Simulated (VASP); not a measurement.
# Si (P-1) in VASP: single point with PBE

Aim: the single point of Si with PBE.

All numbers are computed with VASP 6.6.1; they aren't measurements. Logs are shortened: lines on timing, memory, paths and dates and some standing lists are left out, and cuts for length are marked.

## (1) The cell of the first run

The typed cell holds 2 atoms: a = 3.736 Å, b = 3.747 Å, c = 3.749 Å, α = 60.47°, β = 60.69°, γ = 60.46°.

## (2) Single point, PBE (atoms moved at random and the cell strained at random)

INCAR reads:

```
ALGO = Normal
EDIFF = 1E-6
ENCUT = 520
GGA = PE
ISIF = 2
ISMEAR = 0
LASPH = True
LCHARG = False
LREAL = False
LWAVE = False
NBANDS = 11
NELM = 60
PREC = Accurate
SIGMA = 0.02
```

KPOINTS reads:

```
k-points
0
Gamma
  10 10 10
```

POSCAR reads:

```
Si
1.0
   -0.0189268259      2.6379433315      2.6461712056
    2.6511405157     -0.0200130139      2.6472573936
    2.6571960138      2.6450850176     -0.0260685120
Si
2
Direct
    0.4678103606      0.5429686205      0.5020475277
    0.7821896394      0.7070313795      0.7479524723
```

Potentials or basis: VASP PAW PBE potentials, release 64 (Si).

On the command line:

```
$ cat potpaw_PBE.64/Si/POTCAR > POTCAR
$ mpirun -np 1 vasp_std > vasp.out
```

OUTCAR:

```text
EDIFF = 1E-6
   ENCUT = 520
   GGA = PE
   ISIF = 2
   ISMEAR = 0
   LASPH = True
   LREAL = False
   NELM = 60
   PREC = Accurate

 ion  position               nearest neighbor table
   1  0.468  0.543  0.502-   2 2.12   2 2.22   2 2.35   2 2.57
   2  0.782  0.707  0.748-   1 2.12   1 2.22   1 2.35   1 2.57

  LATTYP: Found a triclinic cell.
 ALAT       =     6.5203452915
 B/A-ratio  =     0.5789333139
 C/A-ratio  =     2.3598622065
 COS(alpha) =     0.0000337726
 COS(beta)  =     0.4866297814
 COS(gamma) =     0.8679748609

  Lattice vectors:

 A1 = (  -2.6450850176,   2.6851110454,  -5.3205832992)
 A2 = (   0.0060554981,   2.6650980315,  -2.6733259056)
 A3 = ( -10.5977462331,  -7.8880873389,  -7.8885489688)

Analysis of symmetry for initial positions (statically):
=====================================================================
 Subroutine PRICEL returns:
 Original cell was already a primitive cell.

 Routine SETGRP: Setting up the symmetry group for a
 triclinic supercell.

 Subroutine GETGRP returns: Found  2 space group operations
 (whereof  1 operations were pure point group operations)
 out of a pool of  2 trial point group operations.

The static configuration has the point symmetry C_1 .
 The point group associated with its full space group is S_2 .

Analysis of symmetry for dynamics (positions and initial velocities):
=====================================================================
 Subroutine PRICEL returns:
 Original cell was already a primitive cell.

 Routine SETGRP: Setting up the symmetry group for a
 triclinic supercell.

 Subroutine GETGRP returns: Found  2 space group operations
 (whereof  1 operations were pure point group operations)
 out of a pool of  2 trial point group operations.

The dynamic configuration has the point symmetry C_1 .
 The point group associated with its full space group is S_2 .

 Subroutine INISYM returns: Found  2 space group operations
 (whereof  1 operations are pure point group operations),
 and found     1 'primitive' translations

----------------------------------------------------------------------------------------

                                     Primitive cell

  volume of cell :      37.5678

  direct lattice vectors                    reciprocal lattice vectors
    -0.018926826  2.637943331  2.646171206    -0.186374802  0.189081742  0.188077625
     2.651140516 -0.020013014  2.647257394     0.188142694 -0.187152143  0.187915918
     2.657196014  2.645085018 -0.026068512     0.187295102  0.188072443 -0.186148025

  length of vectors
     3.736485688  3.746587549  3.749379278     0.325362359  0.325170709  0.324194056
[... 86 lines left out ...]
   NFREE  =      0    steps in history (QN), initial steepest desc. (CG)
   ISIF   =      2    stress and relaxation
   ISYM   =      2    0-nonsym 1-usesym 2-fastsym
   POTIM  = 0.5000    time-step for ionic-motion
   TEBEG  =    0.0;   TEEND  =   0.0 temperature during run
   PSTRESS=    0.0 pullay stress
   NELECT =       8.0000    total number of electrons
   NUPDOWN=      -1.0000    fix difference up-down
   EMIN   =  10.00;   EMAX   =-10.00  energy-range for DOS
   EFERMI =   0.00;   METHOD = LEGACY
   ISMEAR =     0;   SIGMA  =   0.02  broadening in eV -4-tet -1-fermi 0-gaus
   EFERMI_NEDOS =   21; number of points for ismear=-14 and -15
   IALGO  =     38    algorithm
   IMIX   =      4    mixing-type and parameters
     AMIX     =   0.40;   BMIX     =  1.00
     AMIX_MAG =   1.60;   BMIX_MAG =  1.00
  volume/ion in A,a.u.               =      18.78       126.76
  Fermi-wavevector in a.u.,A,eV,Ry     =   0.977611  1.847417 13.003404  0.955723
  Thomas-Fermi vector in A             =   2.108322
   LORBIT       =      0    0 simple, 1 ext, 2 COOP (PROOUT), +10 PAW based schemes
   GGA     = PE    functional components
   LHFCALC =     F    Hartree Fock is set to
   AEXX    =    0.0000 exact exchange contribution
   IVDW    =     0    specifies the selected vdW correction
   LEPSILON=     F    determine dielectric tensor
   LRPA    =     F    only Hartree local field effects (RPA)
 non-spin polarized calculation
 Gauss-broadening in eV      SIGMA  =   0.02
  energy-cutoff  :      520.00
  volume of cell :       37.57
 maximum number of plane-waves:      1023
   NGX = 13   NGY = 13   NGZ = 13

 number of electron       8.0000000 magnetization

 Free energy of the ion-electron system (eV)
  ---------------------------------------------------
  ext. energy  EPLUGINS =         0.00000000
  ---------------------------------------------------
  free energy    TOTEN  =       -10.19696705 eV

  energy without entropy =      -10.19688052  energy(sigma->0) =      -10.19692379

 E-fermi :   6.9024     XC(G=0):  -9.6817

 val. band max:        6.8995261452   @ k =   0.3000   0.1000   0.1000
 cond. band min:       6.9094241266   @ k =  -0.0000  -0.4000   0.4000
 fundamental gap:      0.0098979814
 Fermi energy:         6.9023807564

 k-point     1 :       0.0000    0.0000    0.0000
  band No.  band energies     occupation
      1      -6.0100      2.00000
      2       5.2759      2.00000
      3       6.3443      2.00000
      4       8.0627      0.00000
      5       8.1786      0.00000
      6       8.9036      0.00000
      7       9.7441      0.00000
      8      10.4855      0.00000
      9      14.1990      0.00000
     10      14.3436      0.00000
     11      14.4963      0.00000
[... 309 lines left out ...]
 k-point    24 :      -0.3000    0.2000    0.0000
  band No.  band energies     occupation
      1      -3.8174      2.00000
      2       0.2064      2.00000
      3       3.2148      2.00000
      4       4.9225      2.00000
      5       8.8451      0.00000
      6      11.3555      0.00000
      7      11.7043      0.00000
      8      12.8210      0.00000
      9      13.0299      0.00000
     10      16.4940      0.00000
     11      19.1465      0.00000

 [... further k-points ...]
[... 5 lines left out ...]
  --------------------------------------------------------------------------------------
  -------------------------------------------------------------------------------------
  Total        2.1751554      2.9299436      3.4081116     -0.0030520      3.3608188     -1.6513578
  in kB       92.7650987    124.9549870    145.3476921     -0.1301625    143.3307678    -70.4264040
  external PRESSURE =     121.0225926 kB  Pullay stress =       0.0000000 kB

 VOLUME and BASIS-vectors are now :
 -----------------------------------------------------------------------------
  energy-cutoff  :      520.00
  volume of cell :       37.57
      direct lattice vectors                 reciprocal lattice vectors
    -0.018926826  2.637943331  2.646171206    -0.186374802  0.189081742  0.188077625
     2.651140516 -0.020013014  2.647257394     0.188142694 -0.187152143  0.187915918
     2.657196014  2.645085018 -0.026068512     0.187295102  0.188072443 -0.186148025

 POSITION                                       TOTAL-FORCE (eV/Angst)
 -----------------------------------------------------------------------------------
      2.76467      2.55115      2.66220        -3.206535      1.672838      0.652860
      3.84709      4.02762      3.92200         3.206535     -1.672838     -0.652860
 -----------------------------------------------------------------------------------
    total drift:                                0.000000     -0.000000      0.000000

  FREE ENERGIE OF THE ION-ELECTRON SYSTEM (eV)
  ---------------------------------------------------
  free  energy   TOTEN  =       -10.1969670520 eV

  energy  without entropy=      -10.1968805212  energy(sigma->0) =      -10.19692379
```

stdout:

```text
POSCAR found type information on POSCAR Si
 POSCAR found :  1 types and       2 ions
 scaLAPACK will be used
 LDA part: xc-table for (Slater+PW92), standard interpolation
 POSCAR, INCAR and KPOINTS ok, starting setup
 FFT: planning ... GRIDC
 FFT: planning ... GRID_SOFT
 FFT: planning ... GRID
 WAVECAR not read
 entering main loop
```

Wall time 4.9 min (1 thread of Intel Xeon 6975P-C, shared host); peak memory 0.28 GiB.

What came out:

```
Free energy            : -10.1970 eV
Pressure               : 12.1 GPa
Largest force          : 3.675 eV/Å
Band gap on the k mesh : zero (band 4 reaches 8.06 eV, above the bottom of band 5 at 6.56 eV)
```

Forces on the atoms (eV/Å):
```
Si  -3.207  1.673  0.653
Si   3.207 -1.673 -0.653
```

Levels at points of the mesh, in eV from the Fermi level:
| k point | band 2 | band 3 | band 4 | band 5 | band 6 | band 7 |
| --- | --- | --- | --- | --- | --- | --- |
| (0.00, 0.00, 0.00) | -1.63 | -0.56 | 1.16 | 1.28 | 2.00 | 2.84 |
| (0.50, 0.00, 0.00) | -8.54 | -2.05 | -0.89 | 1.40 | 2.42 | 3.90 |
| (0.00, 0.50, 0.00) | -6.84 | -2.41 | -1.47 | 1.18 | 1.97 | 2.99 |
| (0.50, 0.50, 0.00) | -8.58 | -3.50 | -3.13 | -0.07 | 0.08 | 9.98 |
| (0.00, 0.00, 0.50) | -7.63 | -2.51 | -0.61 | 1.19 | 1.86 | 3.80 |
| (0.50, 0.00, 0.50) | -8.17 | -3.74 | -3.05 | -0.34 | 0.34 | 10.28 |
| (0.00, 0.50, 0.50) | -7.79 | -3.83 | -3.13 | -0.31 | 0.51 | 10.19 |
| (0.50, 0.50, 0.50) | -8.03 | -2.41 | -0.75 | 1.09 | 1.94 | 3.84 |

Caveat: the cell differs from its parent crystal (atoms moved at random and the cell strained at random); forces of over 1 eV/Å act on the atoms, so gaps and moduli don't describe the material at rest.
